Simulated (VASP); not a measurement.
# Ba3Ca (I4/mmm) in VASP: single point with PBEsol

Aim: the single point of Ba3Ca with PBEsol.

All numbers are computed with VASP 6.6.1; they aren't measurements. Logs are shortened: lines on timing, memory, paths and dates and some standing lists are left out, and cuts for length are marked.

## (1) The cell of the first run

It takes space group I4/mmm (No. 139, tetragonal). Conventional cell: a = 6.354 Å, b = 6.354 Å, c = 13.208 Å, α = 90.00°, β = 90.00°, γ = 90.00°. Ba (site symmetry -4m2) has 8 Ba at 4.49 to 4.58 Å and 4 Ca at 4.58 Å within 5.9 Å. Within 5.9 Å of Ba (site symmetry 4/mmm) lie 4 Ca at 4.49 Å and 8 Ba at 4.58 Å. Within 5.9 Å of Ca (site symmetry 4/mmm) lie 12 Ba at 4.49 to 4.58 Å.

## (2) Single point, PBEsol

Contents of INCAR:

```
PREC     = Accurate       # precision mode
ENCUT    = 520            # plane-wave cutoff, eV
EDIFF    = 1E-6           # SCF threshold, eV
ISMEAR   = 1              # smearing method
SIGMA    = 0.01           # smearing width, eV
LREAL    = F              # projectors in reciprocal space
LASPH    = T              # aspherical terms in the spheres
NELM     = 80             # most SCF steps
ALGO     = Normal         # electronic algorithm
ISIF     = 2              # what is computed and relaxed
LWAVE    = F              # write WAVECAR
LCHARG   = T              # write CHGCAR
GGA      = PS             # functional
LELF     = T              # ELF
LVHAR    = T            
NBANDS   = 28             # bands
```

Contents of KPOINTS:

```
Automatic mesh
0
Gamma
  5 5 5
```

Contents of POSCAR:

```
Ba3Ca
1.0
   -3.1772384509      3.1772384509      6.6041297186
    3.1772384509     -3.1772384509      6.6041297186
    3.1772384509      3.1772384509     -6.6041297186
Ba Ca
3 1
Direct
    0.7500000000      0.2500000000      0.5000000000
    0.2500000000      0.7500000000      0.5000000000
    0.5000000000      0.5000000000      0.0000000000
    0.0000000000      0.0000000000      0.0000000000
```

Potentials or basis: VASP PAW PBE potentials, release 64 (Ba_sv, Ca_sv).

Started as:

```sh
cat potpaw_PBE.64/Ba_sv/POTCAR potpaw_PBE.64/Ca_sv/POTCAR > POTCAR
mpirun -np 1 vasp_std > vasp.out
```

OUTCAR:

```text
PREC = Accurate
   ENCUT = 520
   EDIFF = 1E-6
   ISMEAR = 1
   LREAL = F
   LASPH = T
   NELM = 80
   ISIF = 2
   GGA = PS

 ion  position               nearest neighbor table
   1  0.750  0.250  0.500-   2 4.49   2 4.49   2 4.49   2 4.49   3 4.58   3 4.58   3 4.58   3 4.58

   2  0.250  0.750  0.500-   1 4.49   1 4.49   1 4.49   1 4.49   3 4.58   3 4.58   3 4.58   3 4.58

   3  0.500  0.500  0.000-   2 4.58   1 4.58   1 4.58   2 4.58   1 4.58   2 4.58   2 4.58   1 4.58

   4  0.000  0.000  0.000-

  LATTYP: Found a body centered tetragonal cell.
 ALAT       =     6.3544769018
 C/A-ratio  =     2.0785754109

  Lattice vectors:

 A1 = (  -3.1772384509,   3.1772384509,   6.6041297186)
 A2 = (   3.1772384509,  -3.1772384509,   6.6041297186)
 A3 = (   3.1772384509,   3.1772384509,  -6.6041297186)

Analysis of symmetry for initial positions (statically):
=====================================================================
 Subroutine PRICEL returns:
 Original cell was already a primitive cell.

 Routine SETGRP: Setting up the symmetry group for a
 body centered tetragonal supercell.

 Subroutine GETGRP returns: Found 16 space group operations
 (whereof 16 operations were pure point group operations)
 out of a pool of 16 trial point group operations.

The static configuration has the point symmetry D_4h.

Analysis of symmetry for dynamics (positions and initial velocities):
=====================================================================
 Subroutine PRICEL returns:
 Original cell was already a primitive cell.

 Routine SETGRP: Setting up the symmetry group for a
 body centered tetragonal supercell.

 Subroutine GETGRP returns: Found 16 space group operations
 (whereof 16 operations were pure point group operations)
 out of a pool of 16 trial point group operations.

The dynamic configuration has the point symmetry D_4h.

 Subroutine INISYM returns: Found 16 space group operations
 (whereof 16 operations are pure point group operations),
 and found     1 'primitive' translations

----------------------------------------------------------------------------------------

                                     Primitive cell
[... 82 lines left out ...]
   ISPIN  =      1    spin polarized calculation?
   LNONCOLLINEAR =      F non collinear calculations
   LSORBIT =      F    spin-orbit coupling
   LASPH  =      T    aspherical Exc in radial PAW
   ENCUT  =  520.0 eV  38.22 Ry    6.18 a.u.  14.85 14.85 14.85*2*pi/ulx,y,z
   NELM   =     80;   NELMIN=  2; NELMDL= -5     # of ELM steps
   EDIFF  = 0.1E-05   stopping-criterion for ELM
   LREAL  =      F    real-space projection
   EDIFFG = 0.1E-04   stopping-criterion for IOM
   NSW    =      0    number of steps for IOM
   IBRION =     -1    ionic relax: 0-MD 1-quasi-New 2-CG
   NFREE  =      0    steps in history (QN), initial steepest desc. (CG)
   ISIF   =      2    stress and relaxation
   ISYM   =      2    0-nonsym 1-usesym 2-fastsym
   POTIM  = 0.5000    time-step for ionic-motion
   TEBEG  =    0.0;   TEEND  =   0.0 temperature during run
   PSTRESS=    0.0 pullay stress
   NELECT =      40.0000    total number of electrons
   NUPDOWN=      -1.0000    fix difference up-down
   EMIN   =  10.00;   EMAX   =-10.00  energy-range for DOS
   EFERMI =   0.00;   METHOD = LEGACY
   ISMEAR =     1;   SIGMA  =   0.01  broadening in eV -4-tet -1-fermi 0-gaus
   EFERMI_NEDOS =   21; number of points for ismear=-14 and -15
   IALGO  =     38    algorithm
   IMIX   =      4    mixing-type and parameters
     AMIX     =   0.40;   BMIX     =  1.00
     AMIX_MAG =   1.60;   BMIX_MAG =  1.00
  volume/ion in A,a.u.               =      66.67       449.90
  Fermi-wavevector in a.u.,A,eV,Ry     =   0.869834  1.643748 10.294322  0.756611
  Thomas-Fermi vector in A             =   1.988713
   LORBIT       =      0    0 simple, 1 ext, 2 COOP (PROOUT), +10 PAW based schemes
   GGA     = PS    functional components
   LHFCALC =     F    Hartree Fock is set to
   AEXX    =    0.0000 exact exchange contribution
   IVDW    =     0    specifies the selected vdW correction
   LEPSILON=     F    determine dielectric tensor
   LRPA    =     F    only Hartree local field effects (RPA)
 non-spin polarized calculation
 Methfessel and Paxton  Order N= 1 SIGMA  =   0.01
  energy-cutoff  :      520.00
  volume of cell :      266.67
 maximum number of plane-waves:      7213
   NGX = 29   NGY = 29   NGZ = 29

 number of electron      40.0000001 magnetization

 Free energy of the ion-electron system (eV)
  ---------------------------------------------------
  ext. energy  EPLUGINS =         0.00000000
  ---------------------------------------------------
  free energy    TOTEN  =        -8.15562058 eV

  energy without entropy =       -8.15558072  energy(sigma->0) =       -8.15560729

 E-fermi :   1.2315     XC(G=0):  -7.1219

 val. band max:        1.1608304970   @ k =  -0.2000   0.2000   0.0000
 cond. band min:       1.2363555283   @ k =   0.2000   0.2000  -0.0000
 fundamental gap:      0.0755250314
 Fermi energy:         1.2315454193

 k-point     1 :       0.0000    0.0000    0.0000
  band No.  band energies     occupation
      1     -41.4337      2.00000
      2     -27.9079      2.00000
      3     -27.8802      2.00000
      4     -27.8659      2.00000
      5     -22.4664      2.00000
      6     -22.4664      2.00000
[... 547 lines left out ...]
     27       2.5067      0.00000
     28       3.0034      0.00000

------------------------ aborting loop because EDIFF is reached ----------------------------------------

  FORCE on cell =-STRESS in cart. coord.  units (eV):
  Direction    XX          YY          ZZ          XY          YZ          ZX
  --------------------------------------------------------------------------------------
  -------------------------------------------------------------------------------------
  Total       -2.5709434     -2.5709434     -2.6518312      0.0000000      0.0000000      0.0000000
  in kB      -15.4464220    -15.4464220    -15.9324020      0.0000000      0.0000000      0.0000000
  external PRESSURE =     -15.6084153 kB  Pullay stress =       0.0000000 kB

 VOLUME and BASIS-vectors are now :
 -----------------------------------------------------------------------------
  energy-cutoff  :      520.00
  volume of cell :      266.67
      direct lattice vectors                 reciprocal lattice vectors
    -3.177238451  3.177238451  6.604129719     0.000000000  0.157369366  0.075710203
     3.177238451 -3.177238451  6.604129719     0.157369366  0.000000000  0.075710203
     3.177238451  3.177238451 -6.604129719     0.157369366  0.157369366  0.000000000

 POSITION                                       TOTAL-FORCE (eV/Angst)
 -----------------------------------------------------------------------------------
     -0.00000      3.17724      3.30206        -0.000000     -0.000000     -0.000000
      3.17724     -0.00000      3.30206         0.000000     -0.000000      0.000000
      0.00000      0.00000      6.60413         0.000000      0.000000      0.000000
      0.00000      0.00000      0.00000         0.000000      0.000000      0.000000
 -----------------------------------------------------------------------------------
    total drift:                               -0.000000     -0.000000      0.000000

  FREE ENERGIE OF THE ION-ELECTRON SYSTEM (eV)
  ---------------------------------------------------
  free  energy   TOTEN  =        -8.1556205762 eV

  energy  without entropy=       -8.1555807169  energy(sigma->0) =       -8.15560729
```

OSZICAR:

```text
N       E                     dE             d eps       ncg     rms          rms(c)
DAV:   1     0.339393076407E+03    0.33939E+03   -0.16318E+04  1032   0.118E+03
DAV:   2     0.216725150770E+02   -0.31772E+03   -0.31275E+03  1368   0.265E+02
DAV:   3    -0.658119656008E+01   -0.28254E+02   -0.27873E+02  1528   0.749E+01
DAV:   4    -0.812887232463E+01   -0.15477E+01   -0.15391E+01  1520   0.152E+01
DAV:   5    -0.817879765971E+01   -0.49925E-01   -0.49865E-01  1472   0.268E+00    0.351E+00
DAV:   6    -0.815945965710E+01    0.19338E-01   -0.90085E-02  1488   0.121E+00    0.196E+00
DAV:   7    -0.815593091613E+01    0.35287E-02   -0.67860E-02  1424   0.126E+00    0.220E-01
DAV:   8    -0.815561182958E+01    0.31909E-03   -0.73861E-03  1480   0.355E-01    0.617E-02
DAV:   9    -0.815561368159E+01   -0.18520E-05   -0.25429E-04  1388   0.630E-02    0.280E-02
DAV:  10    -0.815561848092E+01   -0.47993E-05   -0.69700E-05  1320   0.328E-02    0.898E-03
DAV:  11    -0.815562017689E+01   -0.16960E-05   -0.10043E-05  1308   0.120E-02    0.262E-03
DAV:  12    -0.815562057618E+01   -0.39929E-06   -0.66622E-07   784   0.449E-03
   1 F= -.81556206E+01 E0= -.81556073E+01  d E =-.398593E-04
```

It took 3.4 min on 1 thread of Intel Xeon Platinum 8259CL at 2.50GHz (Skylake/Cascade Lake), shared host; peak memory 0.54 GiB.

Results:

| Quantity | Value |
| --- | --- |
| Free energy | -8.1556 eV |
| Pressure | -1.6 GPa |
| Band gap on the k mesh | zero (bands 20 and 21 overlap by 0.04 eV) |

Caveat: the PAW data sets were made with another functional, which shifts forces and pressure a little; spin-orbit coupling is left out, which moves the levels of the heavy elements.
